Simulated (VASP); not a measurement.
# Ti3Tl (I4/mmm) in VASP: a series of runs

One crystal, Ti3Tl, is run at these levels: r2SCAN; tasks: single point.

Program: VASP 6.6.1. These are calculated values, not measurements. Logs are shortened: lines on timing, memory, paths and dates and some standing lists are left out, and cuts for length are marked.

### Step 1. Starting point

Symmetry: I4/mmm, No. 139, tetragonal system. Conventional cell: a = 4.052 Å, b = 4.052 Å, c = 8.855 Å, α = 90.00°, β = 90.00°, γ = 90.00°. Ti (site symmetry -4m2) is surrounded by 8 Ti at 2.86 to 3.00 Å and 4 Tl at 3.00 Å. Around Ti (site symmetry 4/mmm) lie 4 Tl at 2.86 Å and 8 Ti at 3.00 Å. Around Tl (site symmetry 4/mmm) lie 12 Ti at 2.86 to 3.00 Å.

The cell comes from a database or a generator and needn't be the stable form of this composition.

### Step 2. Single point, r2SCAN

Contents of POSCAR:

```
Ti3Tl
1.0
   -2.0257544800      2.0257544800      4.4277368400
    2.0257544800     -2.0257544800      4.4277368400
    2.0257544800      2.0257544800     -4.4277368400
Ti Tl
3 1
Direct
    0.7500000000      0.2500000000      0.5000000000
    0.2500000000      0.7500000000      0.5000000000
    0.5000000000      0.5000000000      0.0000000000
    0.0000000000      0.0000000000      0.0000000000
```

Contents of INCAR.step1:

```
SYSTEM = Ti3Tl
ALGO = Normal ; EDIFF = 1E-4
ENCUT = 520 ; GGA = PE
ISMEAR = 0 ; LASPH = .TRUE.
LCHARG = .FALSE. ; LREAL = .FALSE.
LWAVE = .TRUE. ; NBANDS = 32
NELM = 100 ; PREC = Accurate
SIGMA = 0.1
```

Contents of INCAR.step2:

```
SYSTEM = Ti3Tl
ALGO = Normal ; EDIFF = 1E-6
ENCUT = 520 ; ISIF = 2
ISMEAR = 0 ; ISTART = 1
LASPH = .TRUE. ; LCHARG = .FALSE.
LMIXTAU = .TRUE. ; LREAL = .FALSE.
LWAVE = .FALSE. ; METAGGA = R2SCAN
NBANDS = 32 ; NELM = 100
PREC = Accurate ; SIGMA = 0.1
```

Contents of KPOINTS:

```
k-points
0
G
  10 10 10
  0 0 0
```

Potentials or basis: VASP PAW PBE potentials, release 64 (Ti_sv, Tl_d).

Launch:

```sh
$ cat potpaw_PBE.64/Ti_sv/POTCAR potpaw_PBE.64/Tl_d/POTCAR > POTCAR
$ cp INCAR.step1 INCAR
$ mpirun -np 1 vasp_std > vasp.out
$ cp INCAR.step2 INCAR
$ mpirun -np 1 vasp_std > vasp.out
```

OUTCAR:

```text
SYSTEM = Ti3Tl
   EDIFF = 1E-6
   ENCUT = 520
   ISIF = 2
   ISMEAR = 0
   ISTART = 1
   LASPH = .TRUE.
   LREAL = .FALSE.
   METAGGA = R2SCAN
   NELM = 100
   PREC = Accurate

 ion  position               nearest neighbor table
   1  0.750  0.250  0.500-   2 2.86   2 2.86   2 2.86   2 2.86   4 3.00   4 3.00   4 3.00   4 3.00

   2  0.250  0.750  0.500-   1 2.86   1 2.86   1 2.86   1 2.86   4 3.00   4 3.00   4 3.00   4 3.00

   3  0.500  0.500  0.000-   4 2.86   4 2.86   4 2.86   4 2.86
   4  0.000  0.000  0.000-   3 2.86   3 2.86   3 2.86   3 2.86   2 3.00   1 3.00   2 3.00   2 3.00
                             1 3.00   1 3.00   2 3.00   1 3.00

  LATTYP: Found a body centered tetragonal cell.
 ALAT       =     4.0515089600
 C/A-ratio  =     2.1857223487

  Lattice vectors:

 A1 = (  -2.0257544800,   2.0257544800,   4.4277368400)
 A2 = (   2.0257544800,  -2.0257544800,   4.4277368400)
 A3 = (   2.0257544800,   2.0257544800,  -4.4277368400)

Analysis of symmetry for initial positions (statically):
=====================================================================
 Subroutine PRICEL returns:
 Original cell was already a primitive cell.

 Routine SETGRP: Setting up the symmetry group for a
 body centered tetragonal supercell.

 Subroutine GETGRP returns: Found 16 space group operations
 (whereof 16 operations were pure point group operations)
 out of a pool of 16 trial point group operations.

The static configuration has the point symmetry D_4h.

Analysis of symmetry for dynamics (positions and initial velocities):
=====================================================================
 Subroutine PRICEL returns:
 Original cell was already a primitive cell.

 Routine SETGRP: Setting up the symmetry group for a
 body centered tetragonal supercell.

 Subroutine GETGRP returns: Found 16 space group operations
 (whereof 16 operations were pure point group operations)
 out of a pool of 16 trial point group operations.

The dynamic configuration has the point symmetry D_4h.

 Subroutine INISYM returns: Found 16 space group operations
 (whereof 16 operations are pure point group operations),
 and found     1 'primitive' translations

----------------------------------------------------------------------------------------

                                     Primitive cell

  volume of cell :      72.6801

  direct lattice vectors                    reciprocal lattice vectors
    -2.025754480  2.025754480  4.427736840     0.000000000  0.246821619  0.112924507
     2.025754480 -2.025754480  4.427736840     0.246821619  0.000000000  0.112924507
     2.025754480  2.025754480 -4.427736840     0.246821619  0.246821619  0.000000000

  length of vectors
     5.273728847  5.273728847  5.273728847     0.271427441  0.271427441  0.349058481

  position of ions in fractional coordinates (direct lattice)
     0.750000000  0.250000000  0.500000000
     0.250000000  0.750000000  0.500000000
     0.500000000  0.500000000  0.000000000
     0.000000000  0.000000000  0.000000000

  ion indices of the primitive-cell ions
   primitive index   ion index
                 1           1
                 2           2
                 3           3
                 4           4

----------------------------------------------------------------------------------------

 KPOINTS: k-points

Automatic generation of k-mesh.
 Grid dimensions read from file:
 generate k-points for:   10   10   10

 Generating k-lattice:

  Cartesian coordinates                     Fractional coordinates (reciprocal lattice)
     0.000000000  0.024682162  0.011292451     0.100000000  0.000000000  0.000000000
     0.024682162  0.000000000  0.011292451     0.000000000  0.100000000  0.000000000
     0.024682162  0.024682162  0.000000000     0.000000000  0.000000000  0.100000000

  Length of vectors
     0.027142744  0.027142744  0.034905848

  Shift w.r.t. Gamma in fractional coordinates (k-lattice)
     0.000000000  0.000000000  0.000000000

 Subroutine IBZKPT returns following result:
 ===========================================

 Found    102 irreducible k-points:

 Following reciprocal coordinates:
            Coordinates               Weight
  0.000000  0.000000  0.000000      1.000000
  0.100000 -0.000000  0.000000      8.000000
  0.200000 -0.000000  0.000000      8.000000
  0.300000 -0.000000  0.000000      8.000000
  0.400000 -0.000000  0.000000      8.000000
  0.500000 -0.000000  0.000000      4.000000
[... 16 lines left out ...]
  0.300000  0.300000  0.000000      8.000000
  0.400000  0.300000  0.000000     16.000000
 [... further k-points ...]
   k-points           NKPTS =    102   k-points in BZ     NKDIM =    102   number of bands    NBANDS=     32
   number of dos      NEDOS =    301   number of ions     NIONS =      4
   total plane-waves  NPLWV =  64000
   dimension x,y,z NGX =    40 NGY =   40 NGZ =   40
   dimension x,y,z NGXF=    80 NGYF=   80 NGZF=   80
   ions per type =               3   1
   NGX,Y,Z   is equivalent  to a cutoff of  12.61, 12.61, 12.61 a.u.
   NGXF,Y,Z  is equivalent  to a cutoff of  25.22, 25.22, 25.22 a.u.
 SYSTEM =  Ti3Tl
   PREC   = accura    normal or accurate (medium, high low for compatibility)
   ISTART =      1    job   : 0-new  1-cont  2-samecut
   ICHARG =      0    charge: 1-file 2-atom 10-const
   ISPIN  =      1    spin polarized calculation?
   LNONCOLLINEAR =      F non collinear calculations
   LSORBIT =      F    spin-orbit coupling
   LASPH  =      T    aspherical Exc in radial PAW
   ENCUT  =  520.0 eV  38.22 Ry    6.18 a.u.   9.81  9.81  9.81*2*pi/ulx,y,z
   NELM   =    100;   NELMIN=  2; NELMDL=  0     # of ELM steps
   EDIFF  = 0.1E-05   stopping-criterion for ELM
   LREAL  =      F    real-space projection
   EDIFFG = 0.1E-04   stopping-criterion for IOM
   NSW    =      0    number of steps for IOM
   IBRION =     -1    ionic relax: 0-MD 1-quasi-New 2-CG
   NFREE  =      0    steps in history (QN), initial steepest desc. (CG)
   ISIF   =      2    stress and relaxation
   ISYM   =      2    0-nonsym 1-usesym 2-fastsym
   POTIM  = 0.5000    time-step for ionic-motion
   TEBEG  =    0.0;   TEEND  =   0.0 temperature during run
   PSTRESS=    0.0 pullay stress
   NELECT =      49.0000    total number of electrons
   NUPDOWN=      -1.0000    fix difference up-down
   EMIN   =  10.00;   EMAX   =-10.00  energy-range for DOS
   EFERMI =   0.00;   METHOD = LEGACY
   ISMEAR =     0;   SIGMA  =   0.10  broadening in eV -4-tet -1-fermi 0-gaus
   EFERMI_NEDOS =   21; number of points for ismear=-14 and -15
   IALGO  =     38    algorithm
   IMIX   =      4    mixing-type and parameters
     AMIX     =   0.40;   BMIX     =  1.00
     AMIX_MAG =   1.60;   BMIX_MAG =  1.00
  volume/ion in A,a.u.               =      18.17       122.62
  Fermi-wavevector in a.u.,A,eV,Ry     =   1.435495  2.712692 28.036794  2.060646
  Thomas-Fermi vector in A             =   2.554787
   LORBIT       =      0    0 simple, 1 ext, 2 COOP (PROOUT), +10 PAW based schemes
   METAGGA = R2SCAN    functional components
   LHFCALC =     F    Hartree Fock is set to
   AEXX    =    0.0000 exact exchange contribution
   IVDW    =     0    specifies the selected vdW correction
   LEPSILON=     F    determine dielectric tensor
   LRPA    =     F    only Hartree local field effects (RPA)
 non-spin polarized calculation
 Gauss-broadening in eV      SIGMA  =   0.10
  energy-cutoff  :      520.00
  volume of cell :       72.68
 maximum number of plane-waves:      1981
   NGX = 19   NGY = 19   NGZ = 19

 number of electron      48.9999993 magnetization

 Free energy of the ion-electron system (eV)
  ---------------------------------------------------
  ext. energy  EPLUGINS =         0.00000000
  ---------------------------------------------------
  free energy    TOTEN  =       -92.22713655 eV

  energy without entropy =      -92.21437637  energy(sigma->0) =      -92.22075646

 E-fermi :   8.8728     XC(G=0): -12.5936

 val. band max:        8.8713311861   @ k =  -0.4000  -0.4000   0.3000
 cond. band min:       8.8809845280   @ k =   0.3000   0.1000   0.1000
 fundamental gap:      0.0096533418
 Fermi energy:         8.8728211321

 k-point     1 :       0.0000    0.0000    0.0000
  band No.  band energies     occupation
      1     -50.4008      2.00000
      2     -50.2658      2.00000
      3     -50.1801      2.00000
      4     -25.7182      2.00000
      5     -25.7058      2.00000
      6     -25.7058      2.00000
[... 24 lines left out ...]
     31      11.6131      0.00000
     32      11.6131      0.00000

 k-point     2 :       0.1000   -0.0000    0.0000
  band No.  band energies     occupation
      1     -50.3996      2.00000
      2     -50.2645      2.00000
      3     -50.1825      2.00000
      4     -25.7158      2.00000
      5     -25.7102      2.00000
      6     -25.7079      2.00000
[... 24 lines left out ...]
     31      11.5394      0.00000
     32      11.7907      0.00000

 k-point     3 :       0.2000   -0.0000    0.0000
  band No.  band energies     occupation
      1     -50.3964      2.00000
      2     -50.2603      2.00000
      3     -50.1895      2.00000
      4     -25.7335      2.00000
      5     -25.7124      2.00000
      6     -25.6924      2.00000
[... 24 lines left out ...]
     31      11.3479      0.00000
     32      11.8789      0.00000

 k-point     4 :       0.3000   -0.0000    0.0000
  band No.  band energies     occupation
      1     -50.3927      2.00000
      2     -50.2528      2.00000
      3     -50.2004      2.00000
      4     -25.7540      2.00000
      5     -25.7166      2.00000
      6     -25.6597      2.00000
[... 654 lines left out ...]
     31      11.2537      0.00000
     32      11.6729      0.00000

 k-point    23 :       0.3000    0.3000    0.0000
  band No.  band energies     occupation
      1     -50.3873      2.00000
      2     -50.2454      2.00000
      3     -50.2123      2.00000
      4     -25.7748      2.00000
      5     -25.7382      2.00000
      6     -25.6611      2.00000
[... 24 lines left out ...]
     31      11.2516      0.00000
     32      11.6385      0.00000

 k-point    24 :       0.4000    0.3000    0.0000
  band No.  band energies     occupation
      1     -50.3864      2.00000
      2     -50.2380      2.00000
      3     -50.2203      2.00000
      4     -25.7848      2.00000
      5     -25.7323      2.00000
      6     -25.6607      2.00000
[... 24 lines left out ...]
     31      11.2251      0.00000
     32      11.5310      0.00000

 [... further k-points ...]

------------------------ aborting loop because EDIFF is reached ----------------------------------------

  FORCE on cell =-STRESS in cart. coord.  units (eV):
  Direction    XX          YY          ZZ          XY          YZ          ZX
  --------------------------------------------------------------------------------------
  -------------------------------------------------------------------------------------
  Total       -0.0023979     -0.0023979      0.0706053      0.0000000      0.0000000      0.0000000
  in kB       -0.0528594     -0.0528594      1.5564413      0.0000000      0.0000000      0.0000000
  external PRESSURE =       0.4835742 kB  Pullay stress =       0.0000000 kB

 VOLUME and BASIS-vectors are now :
 -----------------------------------------------------------------------------
  energy-cutoff  :      520.00
  volume of cell :       72.68
      direct lattice vectors                 reciprocal lattice vectors
    -2.025754480  2.025754480  4.427736840     0.000000000  0.246821619  0.112924507
     2.025754480 -2.025754480  4.427736840     0.246821619  0.000000000  0.112924507
     2.025754480  2.025754480 -4.427736840     0.246821619  0.246821619  0.000000000

 POSITION                                       TOTAL-FORCE (eV/Angst)
 -----------------------------------------------------------------------------------
      0.00000      2.02575      2.21387         0.000000      0.000000     -0.000000
      2.02575      0.00000      2.21387        -0.000000      0.000000      0.000000
      0.00000      0.00000      4.42774         0.000000     -0.000000      0.000000
      0.00000      0.00000      0.00000         0.000000     -0.000000      0.000000
 -----------------------------------------------------------------------------------
    total drift:                               -0.000000     -0.000000      0.000000

  FREE ENERGIE OF THE ION-ELECTRON SYSTEM (eV)
  ---------------------------------------------------
  free  energy   TOTEN  =       -92.2271365490 eV

  energy  without entropy=      -92.2143763662  energy(sigma->0) =      -92.22075646
```

Run time: 10 min. Hardware: 1 thread of Intel Xeon 6975P-C (Granite Rapids), shared host; peak memory 0.4 GiB.

Results:

| Quantity | Value |
| --- | --- |
| Free energy | -92.2271 eV |
| Pressure | 0.0 GPa |
| Band gap on the k mesh | none (metal or under the smearing width) |

Stress tensor (GPa, compression positive):
```
-0.01  0.00  0.00
 0.00 -0.01  0.00
 0.00  0.00  0.16
```

Levels at points of the mesh, in eV from the Fermi level:
```csv
k point,band 21,band 22,band 23,band 24,band 25,band 26,band 27,band 28,band 29,band 30
"(0.00, 0.00, 0.00)",-1.20,-1.20,-0.84,0.02,0.13,0.36,0.36,1.73,1.75,1.88
"(0.50, 0.00, 0.00)",-1.39,-1.13,-0.90,-0.47,0.67,0.71,0.97,1.24,1.60,1.65
"(0.50, 0.50, 0.00)",-1.66,-1.65,-1.51,-0.26,-0.24,0.32,0.59,1.23,1.88,1.94
"(0.50, 0.50, 0.50)",-0.79,-0.77,-0.77,-0.74,0.37,1.07,1.07,1.44,2.18,2.18
```

Caveat: the PAW data sets were made with another functional, which shifts forces and pressure a little. Spin-orbit coupling is left out, which matters for the levels of Tl.

### Step 3. Single point, r2SCAN

POSCAR is that of step 2.

Contents of INCAR.step1:

```
SYSTEM = Ti3Tl
PREC     = Accurate       ! precision mode
ENCUT    = 520            ! plane-wave cutoff, eV
ISMEAR   = 0              ! smearing method
SIGMA    = 0.1            ! smearing width, eV
LREAL    = .FALSE.        ! projectors in reciprocal space
LASPH    = .TRUE.         ! aspherical terms in the spheres
NELM     = 100            ! most SCF steps
NBANDS   = 32             ! bands
GGA      = PE             ! functional
ALGO     = Normal         ! electronic algorithm
EDIFF    = 1E-4           ! SCF threshold, eV
LWAVE    = .TRUE.         ! write WAVECAR
LCHARG   = .FALSE.        ! write CHGCAR
```

Contents of INCAR.step2:

```
SYSTEM = Ti3Tl
PREC     = Accurate       ! precision mode
ENCUT    = 520            ! plane-wave cutoff, eV
EDIFF    = 1E-7           ! SCF threshold, eV
ISMEAR   = 0              ! smearing method
SIGMA    = 0.1            ! smearing width, eV
LREAL    = .FALSE.        ! projectors in reciprocal space
LASPH    = .TRUE.         ! aspherical terms in the spheres
NELM     = 100            ! most SCF steps
ALGO     = Normal         ! electronic algorithm
ISIF     = 2              ! what is computed and relaxed
LWAVE    = .FALSE.        ! write WAVECAR
LCHARG   = .FALSE.        ! write CHGCAR
METAGGA  = R2SCAN         ! meta-GGA
LMIXTAU  = .TRUE.       
NBANDS   = 32             ! bands
ISTART   = 1
```

Contents of KPOINTS:

```
Automatic mesh
0
G
  4 4 4
  0 0 0
```

Potentials or basis: VASP PAW PBE potentials, release 64 (Ti_sv, Tl_d).

Launch:

```sh
$ cat potpaw_PBE.64/Ti_sv/POTCAR potpaw_PBE.64/Tl_d/POTCAR > POTCAR
$ cp INCAR.step1 INCAR
$ mpirun -np 1 vasp_std > vasp.out
$ cp INCAR.step2 INCAR
$ mpirun -np 1 vasp_std > vasp.out
```

Run time: 2 min. Hardware: 1 thread of Intel Xeon 6975P-C (Granite Rapids), shared host; peak memory 0.26 GiB.

The run converged. Its results:

```yaml
Free_energy: -92.2369 eV
Pressure: 0.1 GPa
Band_gap_on_the_k_mesh: none (metal or under the smearing width)
```

Stress tensor (GPa, compression positive):
```
 0.36  0.00  0.00
 0.00  0.36  0.00
 0.00  0.00 -0.48
```

Levels at points of the mesh, in eV from the Fermi level:
| k point | band 20 | band 21 | band 22 | band 23 | band 24 | band 25 | band 26 | band 27 | band 28 | band 29 |
| --- | --- | --- | --- | --- | --- | --- | --- | --- | --- | --- |
| (0.00, 0.00, 0.00) | -2.12 | -1.21 | -1.21 | -0.83 | 0.01 | 0.09 | 0.34 | 0.34 | 1.70 | 1.74 |
| (0.50, 0.00, 0.00) | -2.69 | -1.41 | -1.14 | -0.90 | -0.48 | 0.68 | 0.70 | 0.97 | 1.25 | 1.59 |
| (0.50, 0.50, 0.00) | -1.87 | -1.66 | -1.65 | -1.51 | -0.25 | -0.24 | 0.30 | 0.59 | 1.21 | 1.87 |
| (0.50, 0.50, 0.50) | -2.14 | -0.82 | -0.77 | -0.77 | -0.73 | 0.37 | 1.04 | 1.04 | 1.41 | 2.19 |

Caveat: the k mesh is coarse (spacing up to 0.55 Å⁻¹), so the values aren't converged; the PAW data sets were made with another functional, which shifts forces and pressure a little. The run has no spin-orbit coupling, so splittings on Tl are missing.
